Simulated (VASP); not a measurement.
# HfZrCN (R3m) in VASP: single point with PBEsol

Aim: the single point of HfZrCN with PBEsol.

All numbers are computed with VASP 6.6.1; they aren't measurements. Logs are shortened: lines on timing, memory, paths and dates and some standing lists are left out, and cuts for length are marked.

## 1. The cell of the first run

The structure is trigonal, space group R3m (No. 160). Conventional cell: a = 3.447 Å, b = 3.447 Å, c = 15.964 Å, α = 90.00°, β = 90.00°, γ = 120.00°. Around Zr (site symmetry 3m) lie 3 C at 2.37 Å and 3 N at 2.43 Å. Around Hf (site symmetry 3m) lie 3 N at 2.36 Å and 3 C at 2.41 Å. C (site symmetry 3m) has 3 Zr at 2.37 Å and 3 Hf at 2.41 Å as nearest neighbours. Around N (site symmetry 3m) lie 3 Hf at 2.36 Å and 3 Zr at 2.43 Å.

The cell comes from a database or a generator and needn't be the stable form of this composition.

## 2. Single point, PBEsol (functional PBEsol, strained and moved within the space group)

File INCAR:

```
PREC = Accurate
ENCUT = 520
EDIFF = 1E-6
ISMEAR = 0
SIGMA = 0.1
LREAL = False
LASPH = True
NELM = 100
ALGO = Normal
ISIF = 2
LWAVE = False
LCHARG = False
GGA = PS
NBANDS = 24
```

File KPOINTS:

```
regular mesh
0
Gamma
  15 15 15
```

File POSCAR:

```
HfZrCN
1.0
    1.7235815382      0.9951102650      5.3214130522
   -1.7235815382      0.9951102650      5.3214130522
    0.0000000000     -1.9902205302      5.3214130522
Zr Hf C N
1 1 1 1
Direct
    0.5017354170      0.5017354170      0.5017354170
    1.0014429020      1.0014429020      1.0014429020
    0.2492368923      0.2492368923      0.2492368923
    0.7475857887      0.7475857887      0.7475857887
```

Potentials or basis: VASP PAW PBE potentials, release 64 (Zr_sv, Hf_pv, C, N).

On the command line:

```console
cat potpaw_PBE.64/Zr_sv/POTCAR potpaw_PBE.64/Hf_pv/POTCAR potpaw_PBE.64/C/POTCAR potpaw_PBE.64/N/POTCAR > POTCAR
mpirun -np 1 vasp_std > vasp.out
```

OUTCAR:

```text
PREC = Accurate
   ENCUT = 520
   EDIFF = 1E-6
   ISMEAR = 0
   LREAL = False
   LASPH = True
   NELM = 100
   ISIF = 2
   GGA = PS

 ion  position               nearest neighbor table
   1  0.502  0.502  0.502-   3 2.37   3 2.37   3 2.37   4 2.43   4 2.43   4 2.43   2 3.32   2 3.32
                             2 3.32   2 3.33   2 3.33   2 3.33
   2  0.001  0.001  0.001-   4 2.36   4 2.36   4 2.36   3 2.41   3 2.41   3 2.41   1 3.32   1 3.32
                             1 3.32   1 3.33   1 3.33   1 3.33
   3  0.249  0.249  0.249-   1 2.37   1 2.37   1 2.37   2 2.41   2 2.41   2 2.41
   4  0.748  0.748  0.748-   2 2.36   2 2.36   2 2.36   1 2.43   1 2.43   1 2.43

  LATTYP: Found a trigonal (rhomboedric) cell.
 ALAT       =     5.6814095637
 COS(alpha) =     0.8159306550

  Lattice vectors:

 A1 = (   1.7235815382,   0.9951102650,   5.3214130522)
 A2 = (  -1.7235815382,   0.9951102650,   5.3214130522)
 A3 = (   0.0000000000,  -1.9902205302,   5.3214130522)

Analysis of symmetry for initial positions (statically):
=====================================================================
 Subroutine PRICEL returns:
 Original cell was already a primitive cell.

 Routine SETGRP: Setting up the symmetry group for a
 trigonal (rhombohedral) supercell.

 Subroutine GETGRP returns: Found  6 space group operations
 (whereof  6 operations were pure point group operations)
 out of a pool of 12 trial point group operations.

The static configuration has the point symmetry C_3v.

Analysis of symmetry for dynamics (positions and initial velocities):
=====================================================================
 Subroutine PRICEL returns:
 Original cell was already a primitive cell.

 Routine SETGRP: Setting up the symmetry group for a
 trigonal (rhombohedral) supercell.

 Subroutine GETGRP returns: Found  6 space group operations
 (whereof  6 operations were pure point group operations)
 out of a pool of 12 trial point group operations.

The dynamic configuration has the point symmetry C_3v.

 Subroutine INISYM returns: Found  6 space group operations
 (whereof  6 operations are pure point group operations),
 and found     1 'primitive' translations

----------------------------------------------------------------------------------------

                                     Primitive cell

  volume of cell :      54.7622

  direct lattice vectors                    reciprocal lattice vectors
     1.723581538  0.995110265  5.321413052     0.290093615  0.167485627  0.062640004
    -1.723581538  0.995110265  5.321413052    -0.290093615  0.167485627  0.062640004
     0.000000000 -1.990220530  5.321413052     0.000000000 -0.334971254  0.062640004

  length of vectors
     5.681409564  5.681409564  5.681409564     0.340777803  0.340777803  0.340777803

  position of ions in fractional coordinates (direct lattice)
     0.501735417  0.501735417  0.501735417
     0.001442902  0.001442902  0.001442902
     0.249236892  0.249236892  0.249236892
     0.747585789  0.747585789  0.747585789

  ion indices of the primitive-cell ions
   primitive index   ion index
                 1           1
                 2           2
                 3           3
                 4           4

----------------------------------------------------------------------------------------

 KPOINTS: regular mesh

Automatic generation of k-mesh.
 Grid dimensions read from file:
 generate k-points for:   15   15   15

 Generating k-lattice:

  Cartesian coordinates                     Fractional coordinates (reciprocal lattice)
     0.019339574  0.011165708  0.004176000     0.066666667  0.000000000  0.000000000
    -0.019339574  0.011165708  0.004176000     0.000000000  0.066666667  0.000000000
     0.000000000 -0.022331417  0.004176000     0.000000000  0.000000000  0.066666667

  Length of vectors
     0.022718520  0.022718520  0.022718520

  Shift w.r.t. Gamma in fractional coordinates (k-lattice)
     0.000000000  0.000000000  0.000000000

 Subroutine IBZKPT returns following result:
 ===========================================

 Found    344 irreducible k-points:

 Following reciprocal coordinates:
            Coordinates               Weight
  0.000000  0.000000  0.000000      1.000000
  0.066667  0.000000 -0.000000      6.000000
  0.133333  0.000000  0.000000      6.000000
  0.200000  0.000000  0.000000      6.000000
  0.266667  0.000000  0.000000      6.000000
  0.333333  0.000000 -0.000000      6.000000
[... 16 lines left out ...]
  0.133333  0.133333 -0.000000      6.000000
  0.200000  0.133333  0.000000     12.000000
 [... further k-points ...]
   k-points           NKPTS =    344   k-points in BZ     NKDIM =    344   number of bands    NBANDS=     24
   number of dos      NEDOS =    301   number of ions     NIONS =      4
   total plane-waves  NPLWV =  74088
   dimension x,y,z NGX =    42 NGY =   42 NGZ =   42
   dimension x,y,z NGXF=    84 NGYF=   84 NGZF=   84
   ions per type =               1   1   1   1
   NGX,Y,Z   is equivalent  to a cutoff of  12.29, 12.29, 12.29 a.u.
   NGXF,Y,Z  is equivalent  to a cutoff of  24.58, 24.58, 24.58 a.u.
 SYSTEM =  unknown system
   PREC   = accura    normal or accurate (medium, high low for compatibility)
   ISTART =      0    job   : 0-new  1-cont  2-samecut
   ICHARG =      2    charge: 1-file 2-atom 10-const
   ISPIN  =      1    spin polarized calculation?
   LNONCOLLINEAR =      F non collinear calculations
   LSORBIT =      F    spin-orbit coupling
   LASPH  =      T    aspherical Exc in radial PAW
   ENCUT  =  520.0 eV  38.22 Ry    6.18 a.u.  10.56 10.56 10.56*2*pi/ulx,y,z
   NELM   =    100;   NELMIN=  2; NELMDL= -5     # of ELM steps
   EDIFF  = 0.1E-05   stopping-criterion for ELM
   LREAL  =      F    real-space projection
   EDIFFG = 0.1E-04   stopping-criterion for IOM
   NSW    =      0    number of steps for IOM
   IBRION =     -1    ionic relax: 0-MD 1-quasi-New 2-CG
   NFREE  =      0    steps in history (QN), initial steepest desc. (CG)
   ISIF   =      2    stress and relaxation
   ISYM   =      2    0-nonsym 1-usesym 2-fastsym
   POTIM  = 0.5000    time-step for ionic-motion
   TEBEG  =    0.0;   TEEND  =   0.0 temperature during run
   PSTRESS=    0.0 pullay stress
   NELECT =      31.0000    total number of electrons
   NUPDOWN=      -1.0000    fix difference up-down
   EMIN   =  10.00;   EMAX   =-10.00  energy-range for DOS
   EFERMI =   0.00;   METHOD = LEGACY
   ISMEAR =     0;   SIGMA  =   0.10  broadening in eV -4-tet -1-fermi 0-gaus
   EFERMI_NEDOS =   21; number of points for ismear=-14 and -15
   IALGO  =     38    algorithm
   IMIX   =      4    mixing-type and parameters
     AMIX     =   0.40;   BMIX     =  1.00
     AMIX_MAG =   1.60;   BMIX_MAG =  1.00
  volume/ion in A,a.u.               =      13.69        92.39
  Fermi-wavevector in a.u.,A,eV,Ry     =   1.354259  2.559178 24.953312  1.834017
  Thomas-Fermi vector in A             =   2.481445
   LORBIT       =      0    0 simple, 1 ext, 2 COOP (PROOUT), +10 PAW based schemes
   GGA     = PS    functional components
   LHFCALC =     F    Hartree Fock is set to
   AEXX    =    0.0000 exact exchange contribution
   IVDW    =     0    specifies the selected vdW correction
   LEPSILON=     F    determine dielectric tensor
   LRPA    =     F    only Hartree local field effects (RPA)
 non-spin polarized calculation
 Gauss-broadening in eV      SIGMA  =   0.10
  energy-cutoff  :      520.00
  volume of cell :       54.76
 maximum number of plane-waves:      1500
   NGX = 21   NGY = 21   NGZ = 21

 number of electron      31.0000000 magnetization

 Free energy of the ion-electron system (eV)
  ---------------------------------------------------
  ext. energy  EPLUGINS =         0.00000000
  ---------------------------------------------------
  free energy    TOTEN  =       -43.14153757 eV

  energy without entropy =      -43.13624503  energy(sigma->0) =      -43.13889130

 E-fermi :   7.9311     XC(G=0): -12.0134

 val. band max:        7.9228617949   @ k =   0.4667   0.2000   0.0667
 cond. band min:       7.9399573975   @ k =   0.3333   0.2667   0.2667
 fundamental gap:      0.0170956026
 Fermi energy:         7.9311159806

 k-point     1 :       0.0000    0.0000    0.0000
  band No.  band energies     occupation
      1     -41.3313      2.00000
      2     -23.3280      2.00000
      3     -23.0858      2.00000
      4     -23.0858      2.00000
      5     -19.4693      2.00000
      6     -19.1889      2.00000
[... 16 lines left out ...]
     23      11.6545      0.00000
     24      11.9093      0.00000

 k-point     2 :       0.0667    0.0000   -0.0000
  band No.  band energies     occupation
      1     -41.3295      2.00000
      2     -23.3246      2.00000
      3     -23.0998      2.00000
      4     -23.0889      2.00000
      5     -19.4668      2.00000
      6     -19.2097      2.00000
[... 16 lines left out ...]
     23      11.6379      0.00000
     24      12.0132      0.00000

 k-point     3 :       0.1333    0.0000    0.0000
  band No.  band energies     occupation
      1     -41.3244      2.00000
      2     -23.3148      2.00000
      3     -23.1393      2.00000
      4     -23.0977      2.00000
      5     -19.4599      2.00000
      6     -19.2678      2.00000
[... 16 lines left out ...]
     23      11.5683      0.00000
     24      12.7129      0.00000

 k-point     4 :       0.2000    0.0000    0.0000
  band No.  band energies     occupation
      1     -41.3168      2.00000
      2     -23.3005      2.00000
      3     -23.1966      2.00000
      4     -23.1107      2.00000
      5     -19.4497      2.00000
      6     -19.3520      2.00000
[... 16 lines left out ...]
     23      11.7611      0.00000
     24      13.8629      0.00000

 k-point     5 :       0.2667    0.0000    0.0000
  band No.  band energies     occupation
      1     -41.3081      2.00000
      2     -23.2857      2.00000
      3     -23.2600      2.00000
      4     -23.1255      2.00000
      5     -19.4510      2.00000
      6     -19.4335      2.00000
[... 16 lines left out ...]
     23      12.1428      0.00000
     24      13.7647      0.00000

 k-point     6 :       0.3333    0.0000   -0.0000
  band No.  band energies     occupation
      1     -41.2998      2.00000
      2     -23.3249      2.00000
      3     -23.2664      2.00000
      4     -23.1396      2.00000
      5     -19.5372      2.00000
      6     -19.4246      2.00000
[... 16 lines left out ...]
     23      12.3813      0.00000
     24      13.8541      0.00000
[... 379 lines left out ...]
 k-point    21 :      -0.1333    0.0667    0.0000
  band No.  band energies     occupation
      1     -41.3197      2.00000
      2     -23.3064      2.00000
      3     -23.1732      2.00000
      4     -23.1076      2.00000
      5     -19.4524      2.00000
      6     -19.3179      2.00000
[... 16 lines left out ...]
     23      12.1369      0.00000
     24      13.0831      0.00000

 k-point    22 :      -0.0667    0.0667    0.0000
  band No.  band energies     occupation
      1     -41.3260      2.00000
      2     -23.3182      2.00000
      3     -23.1261      2.00000
      4     -23.0954      2.00000
      5     -19.4615      2.00000
      6     -19.2485      2.00000
[... 16 lines left out ...]
     23      11.9166      0.00000
     24      12.2226      0.00000

 k-point    23 :       0.1333    0.1333   -0.0000
  band No.  band energies     occupation
      1     -41.3244      2.00000
      2     -23.3141      2.00000
      3     -23.1394      2.00000
      4     -23.0979      2.00000
      5     -19.4617      2.00000
      6     -19.2676      2.00000
[... 16 lines left out ...]
     23      11.9952      0.00000
     24      12.3153      0.00000

 k-point    24 :       0.2000    0.1333    0.0000
  band No.  band energies     occupation
      1     -41.3197      2.00000
      2     -23.3051      2.00000
      3     -23.1736      2.00000
      4     -23.1077      2.00000
      5     -19.4555      2.00000
      6     -19.3169      2.00000
[... 16 lines left out ...]
     23      12.2075      0.00000
     24      13.0925      0.00000

 [... further k-points ...]
[... 5 lines left out ...]
  --------------------------------------------------------------------------------------
  -------------------------------------------------------------------------------------
  Total      -10.5606762    -10.5606762     -5.2502980      0.0000000      0.0000000     -0.0000000
  in kB     -308.9733695   -308.9733695   -153.6078018      0.0000000      0.0000000     -0.0000000
  external PRESSURE =    -257.1848470 kB  Pullay stress =       0.0000000 kB

 VOLUME and BASIS-vectors are now :
 -----------------------------------------------------------------------------
  energy-cutoff  :      520.00
  volume of cell :       54.76
      direct lattice vectors                 reciprocal lattice vectors
     1.723581538  0.995110265  5.321413052     0.290093615  0.167485627  0.062640004
    -1.723581538  0.995110265  5.321413052    -0.290093615  0.167485627  0.062640004
     0.000000000 -1.990220530  5.321413052     0.000000000 -0.334971254  0.062640004

 POSITION                                       TOTAL-FORCE (eV/Angst)
 -----------------------------------------------------------------------------------
      0.00000     -0.00000      8.00982         0.000000      0.000000     -0.011205
      0.00000     -0.00000      0.02303         0.000000      0.000000     -0.681076
      0.00000     -0.00000      3.97888         0.000000     -0.000000      0.629209
      0.00000     -0.00000     11.93464         0.000000     -0.000000      0.063072
 -----------------------------------------------------------------------------------
    total drift:                               -0.000000      0.000000      0.000089

  FREE ENERGIE OF THE ION-ELECTRON SYSTEM (eV)
  ---------------------------------------------------
  free  energy   TOTEN  =       -43.1415375711 eV

  energy  without entropy=      -43.1362450308  energy(sigma->0) =      -43.13889130
```

Run time: 13 min. Hardware: 1 thread of Intel Xeon 6975P-C (Granite Rapids), shared host; peak memory 0.66 GiB.

Results:

```
Free energy            : -43.1415 eV
Pressure               : -25.7 GPa
Largest force          : 0.681 eV/Å
Band gap on the k mesh : none (metal or under the smearing width)
```

Forces in eV/Å, atoms in the order of the input:
```
Zr   0.000  0.000 -0.011
Hf   0.000  0.000 -0.681
C    0.000  0.000  0.629
N    0.000  0.000  0.063
```

Stress tensor (GPa, compression positive):
```
-30.90   0.00   0.00
  0.00 -30.90   0.00
  0.00   0.00 -15.36
```

Caveat: so large a pressure means that the cell lies far from this level's equilibrium, or that cutoff or potentials fall short; the potentials were made for another functional, which shifts forces and pressure. Spin-orbit coupling is left out, which matters for the levels of Hf.
